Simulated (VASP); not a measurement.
# Os4O in VASP: relaxation of the atoms with PBEsol

Aim: the relaxation of the atoms of Os4O with PBEsol.

Everything below comes from runs of VASP 6.6.1. Logs are shortened: lines on timing, memory, paths and dates and some standing lists are left out, and cuts for length are marked.

### 1 The cell of the first run

The cell holds a slab with vacuum, 5 atoms: a = 2.701 Å, b = 2.701 Å, c = 24.730 Å, α = 90.00°, β = 90.00°, γ = 90.00°.

### 2 Relaxation of the atoms, PBEsol

File INCAR:

```
PREC = Accurate
ENCUT = 520
EDIFF = 1E-7
ISMEAR = 0
SIGMA = 0.1
LREAL = False
LASPH = True
NELM = 120
ALGO = Normal
ISIF = 2
LWAVE = False
LCHARG = False
LDIPOL = True
IDIPOL = 3
DIPOL = 0.5 0.5 0.499
GGA = PS
IBRION = 2
NSW = 90
EDIFFG = -0.03
GGA_COMPAT = False
NELMIN = 4
NELMDL = -8
```

File KPOINTS:

```
Automatic mesh
0
Gamma
  11 11 1
```

File POSCAR:

```
Os4O
1.0
    2.7013757170      0.0000000000      0.0000000000
    0.0000000000      2.7013757170      0.0000000000
    0.0000000000      0.0000000000     24.7304832641
Os O
4 1
Selective dynamics
Direct
    0.5000000000      0.5000000000      0.3437053740  F F F
    0.0000000000      0.0000000000      0.4209445071  F F F
    0.5000000000      0.5000000000      0.5005103018  T T T
    0.0000000000      0.0000000000      0.5722021066  T T T
    0.0000000000      0.0000000000      0.6571175519  T T T
```

Potentials or basis: VASP PAW PBE potentials, release 64 (Os, O).

On the command line:

```console
$ cat potpaw_PBE.64/Os/POTCAR potpaw_PBE.64/O/POTCAR > POTCAR
$ mpirun -np 1 vasp_std > vasp.out
```

OUTCAR:

```text
PREC = Accurate
   ENCUT = 520
   EDIFF = 1E-7
   ISMEAR = 0
   LREAL = False
   LASPH = True
   NELM = 120
   ISIF = 2
   GGA = PS
   IBRION = 2
   NSW = 90
   EDIFFG = -0.03
   NELMIN = 4
   NELMDL = -8

 ion  position               nearest neighbor table
   1  0.500  0.500  0.344-   2 2.70   2 2.70   2 2.70   2 2.70
   2  0.000  0.000  0.421-   1 2.70   1 2.70   1 2.70   1 2.70   3 2.74   3 2.74   3 2.74   3 2.74

   3  0.500  0.500  0.501-   4 2.61   4 2.61   4 2.61   4 2.61   2 2.74   2 2.74   2 2.74   2 2.74

   4  0.000  0.000  0.572-   5 2.10   3 2.61   3 2.61   3 2.61   3 2.61
   5  0.000  0.000  0.657-   4 2.10

  LATTYP: Found a simple tetragonal cell.
 ALAT       =     2.7013757170
 C/A-ratio  =     9.1547736616

  Lattice vectors:

 A1 = (   2.7013757170,   0.0000000000,   0.0000000000)
 A2 = (   0.0000000000,   2.7013757170,   0.0000000000)
 A3 = (   0.0000000000,   0.0000000000,  24.7304832641)

Analysis of symmetry for initial positions (statically):
=====================================================================
 Subroutine PRICEL returns:
 Original cell was already a primitive cell.

 Routine SETGRP: Setting up the symmetry group for a
 simple tetragonal supercell.

 Subroutine GETGRP returns: Found  8 space group operations
 (whereof  8 operations were pure point group operations)
 out of a pool of 16 trial point group operations.

The static configuration has the point symmetry C_4v.

Analysis of symmetry for dynamics (positions and initial velocities):
=====================================================================
 Subroutine PRICEL returns:
 Original cell was already a primitive cell.

 Routine SETGRP: Setting up the symmetry group for a
 simple tetragonal supercell.

 Subroutine GETGRP returns: Found  8 space group operations
 (whereof  8 operations were pure point group operations)
 out of a pool of 16 trial point group operations.

The dynamic configuration has the point symmetry C_4v.

Analysis of constrained symmetry for selective dynamics:
=====================================================================
 Subroutine PRICEL returns:
 Original cell was already a primitive cell.

 Routine SETGRP: Setting up the symmetry group for a
 simple tetragonal supercell.

[... 131 lines left out ...]
   GGA     = PS    functional components
   LHFCALC =     F    Hartree Fock is set to
   AEXX    =    0.0000 exact exchange contribution
   IVDW    =     0    specifies the selected vdW correction
   LEPSILON=     F    determine dielectric tensor
   LRPA    =     F    only Hartree local field effects (RPA)
 conjugate gradient relaxation of ions
 non-spin polarized calculation
 Gauss-broadening in eV      SIGMA  =   0.10
  energy-cutoff  :      520.00
  volume of cell :      180.47
 maximum number of plane-waves:      4905
   NGX = 11   NGY = 11   NGZ = 91

--------------------------------------- Ionic step        1  -------------------------------------------

 number of electron      37.9999989 magnetization

 Free energy of the ion-electron system (eV)
  ---------------------------------------------------
  ext. energy  EPLUGINS =         0.00000000
  ---------------------------------------------------
  free energy    TOTEN  =       -50.00430622 eV

  energy without entropy =      -49.96574865  energy(sigma->0) =      -49.98502744

------------------------ aborting loop because EDIFF is reached ----------------------------------------

  FORCE on cell =-STRESS in cart. coord.  units (eV):
  Direction    XX          YY          ZZ          XY          YZ          ZX
  --------------------------------------------------------------------------------------
  -------------------------------------------------------------------------------------
  Total       -2.4564401     -2.4564401    -13.7221863      0.0000000      0.0000000      0.0000000
  in kB      -21.8079160    -21.8079160   -121.8235655      0.0000000      0.0000000      0.0000000
  external PRESSURE =     -55.1464659 kB  Pullay stress =       0.0000000 kB
[... 98 lines left out ...]
  FREE ENERGIE OF THE ION-ELECTRON SYSTEM (eV)
  ---------------------------------------------------
  free  energy   TOTEN  =       -50.9165156331 eV

  energy  without entropy=      -50.8830328719  energy(sigma->0) =      -50.89977425

 dipolmoment           0.000000      0.000000     -0.054023 electrons x Angstroem

[... ionic steps 4 to 32 ...]

--------------------------------------- Ionic step       33  -------------------------------------------

 number of electron      37.9999992 magnetization

------------------------ aborting loop because EDIFF is reached ----------------------------------------
[... 73 lines left out ...]
--------------------------------------- Ionic step       35  -------------------------------------------

 number of electron      37.9999992 magnetization

 dipolmoment           0.000000      0.000000      0.090002 electrons x Angstroem

 Free energy of the ion-electron system (eV)
  ---------------------------------------------------
  ext. energy  EPLUGINS =         0.00000000
  ---------------------------------------------------
  free energy    TOTEN  =       -51.63120328 eV

  energy without entropy =      -51.60855709  energy(sigma->0) =      -51.61988019

 E-fermi :  -1.1593     XC(G=0):  -5.6587

 val. band max:       -1.1795638630   @ k =   0.3636   0.1818   0.0000
 cond. band min:      -1.1413631072   @ k =   0.2727   0.0000   0.0000
 fundamental gap:      0.0382007558
 Fermi energy:        -1.1593256658

 k-point     1 :       0.0000    0.0000    0.0000
  band No.  band energies     occupation
      1     -20.0328      2.00000
      2     -11.3930      2.00000
      3      -9.5764      2.00000
      4      -8.8760      2.00000
      5      -8.0194      2.00000
      6      -7.9490      2.00000
[... 535 lines left out ...]
     22       1.7273      0.00000
     23       2.0469      0.00000

------------------------ aborting loop because EDIFF is reached ----------------------------------------

 vacuum level on the upper side and lower side of the slab       (xc-potential included)         1.066        -1.120

  FORCE on cell =-STRESS in cart. coord.  units (eV):
  Direction    XX          YY          ZZ          XY          YZ          ZX
  --------------------------------------------------------------------------------------
  -------------------------------------------------------------------------------------
  Total       -0.0784717     -0.0784717     -2.9537809      0.0000000     -0.0000000      0.0000000
  in kB       -0.6966603     -0.6966603    -26.2232350      0.0000000     -0.0000000      0.0000000
  external PRESSURE =      -9.2055185 kB  Pullay stress =       0.0000000 kB
[... 20 lines left out ...]
  FREE ENERGIE OF THE ION-ELECTRON SYSTEM (eV)
  ---------------------------------------------------
  free  energy   TOTEN  =       -51.6312032829 eV

  energy  without entropy=      -51.6085570903  energy(sigma->0) =      -51.61988019

 reached required accuracy - stopping structural energy minimisation

 vacuum level on the upper side and lower side of the slab         6.386         4.153
```

OSZICAR:

```text
N       E                     dE             d eps       ncg     rms          rms(c)
DAV:   1     0.304857557825E+03    0.30486E+03   -0.16125E+04   966   0.139E+03
DAV:   2    -0.205432572081E+02   -0.32540E+03   -0.31481E+03  1330   0.426E+02
DAV:   3    -0.546563326173E+02   -0.34113E+02   -0.32585E+02  1257   0.115E+02
[... 652 lines left out ...]
DAV:   5    -0.516311462914E+02    0.78145E-07   -0.60082E-07   912   0.553E-03
  33 F= -.51631146E+02 E0= -.51619699E+02  d E =-.256463E-03
       N       E                     dE             d eps       ncg     rms          rms(c)
DAV:   1    -0.516311636706E+02   -0.17301E-04   -0.11201E-03   966   0.198E-01    0.677E-03
DAV:   2    -0.516311778966E+02   -0.14226E-04   -0.11112E-04  1556   0.633E-02    0.249E-02
DAV:   3    -0.516311661659E+02    0.11731E-04   -0.15494E-04  1724   0.587E-02    0.161E-02
DAV:   4    -0.516311649881E+02    0.11778E-05   -0
```

CONTCAR:

```text
Os4O
   1.00000000000000
     2.7013757169999999    0.0000000000000000    0.0000000000000000
     0.0000000000000000    2.7013757169999999    0.0000000000000000
     0.0000000000000000    0.0000000000000000   24.7304832640999983
  Os              O
     4     1
Selective dynamics
Direct
     0.5000000000000000    0.5000000000000000    0.3437053740000025   F   F   F
     0.0000000000000000    0.0000000000000000    0.4209445071000033   F   F   F
     0.5000000000000000    0.5000000000000000    0.5007389467333799   T   T   T
     0.0000000000000000    0.0000000000000000    0.5738166698834026   T   T   T
     0.0000000000000000    1.0000000000000000    0.6436015236961914   T   T   T

  0.00000000E+00  0.00000000E+00  0.00000000E+00
  0.00000000E+00  0.00000000E+00  0.00000000E+00
  0.00000000E+00  0.00000000E+00  0.00000000E+00
  0.00000000E+00  0.00000000E+00  0.00000000E+00
  0.00000000E+00  0.00000000E+00  0.00000000E+00
```

It took 65 min on 1 thread of Intel Xeon Platinum 8259CL at 2.50GHz (Skylake/Cascade Lake), shared host; peak memory 0.33 GiB.

What came out:

```yaml
Free_energy: -51.6312 eV
Energy_gained_by_relaxing: 325.4 meV/atom
Ionic_steps: 35
Band_gap_on_the_k_mesh: zero (bands 19 and 20 overlap by 2.01 eV)
```

The path:
```tsv
step	energy change (eV)	largest force on free atoms (eV/Å)	pressure (GPa)
1	0.0000	5.5119	-5.51
2	-0.7871	12.2545	1.46
3	-0.9122	5.3719	-5.87
4	-1.3976	3.6381	-5.20
5	-1.4799	3.6540	-2.34
6	-1.5646	1.1102	-4.13
7	-1.5710	0.4937	-3.86
8	-1.5708	0.5621	-3.71
9	-1.5795	0.9544	-3.80
10	-1.5795	0.9345	-3.80
11	-1.5845	0.8731	-3.67
12	-1.5967	0.6904	-3.25
13	-1.6112	0.3403	-2.31
14	-1.5723	1.3276	-0.03
15	-1.6130	0.2520	-2.05
16	-1.6135	0.3418	-1.74
17	-1.6136	0.3144	-1.82
18	-1.6155	0.2683	-1.75
19	-1.6179	0.5666	-1.56
20	-1.6186	0.5355	-1.56
21	-1.6206	0.4397	-1.58
22	-1.6231	0.2504	-1.60
23	-1.6231	0.2775	-1.61
24	-1.6240	0.1129	-1.61
25	-1.6241	0.1057	-1.59
26	-1.6245	0.0850	-1.53
27	-1.6252	0.0980	-1.41
28	-1.6262	0.1329	-1.17
29	-1.6262	0.2206	-0.69
30	-1.6266	0.1580	-0.96
31	-1.6268	0.0450	-0.95
32	-1.6268	0.0426	-0.95
33	-1.6268	0.0421	-0.95
34	-1.6269	0.0387	-0.94
35	-1.6269	0.0225	-0.92
```

Final structure:
```cif
data_structure
_symmetry_space_group_name_H-M 'P 1'
_symmetry_Int_Tables_number 1
_cell_length_a 2.7014
_cell_length_b 2.7014
_cell_length_c 24.7305
_cell_angle_alpha 90.000
_cell_angle_beta 90.000
_cell_angle_gamma 90.000
_cell_volume 180.47
loop_
_atom_site_label
_atom_site_type_symbol
_atom_site_fract_x
_atom_site_fract_y
_atom_site_fract_z
_atom_site_occupancy
Os1 Os 0.50000 0.50000 0.34371 1
Os2 Os 0.00000 0.00000 0.42094 1
Os3 Os 0.50000 0.50000 0.50074 1
Os4 Os 0.00000 0.00000 0.57382 1
O1 O 0.00000 0.00000 0.64360 1
```

Levels at points of the mesh, in eV from the Fermi level:
| k point | band 16 | band 17 | band 18 | band 19 | band 20 | band 21 | band 22 | band 23 |
| --- | --- | --- | --- | --- | --- | --- | --- | --- |
| (0.00, 0.00, 0.00) | -0.99 | -0.77 | -0.77 | 0.06 | 0.09 | 0.74 | 1.20 | 1.20 |

Caveat: the PAW data sets were made with another functional, which shifts forces and pressure a little; spin-orbit coupling is left out, which moves the levels of the heavy elements.

The gap in the log of VASP goes by the Fermi energy; the results here count the filled bands.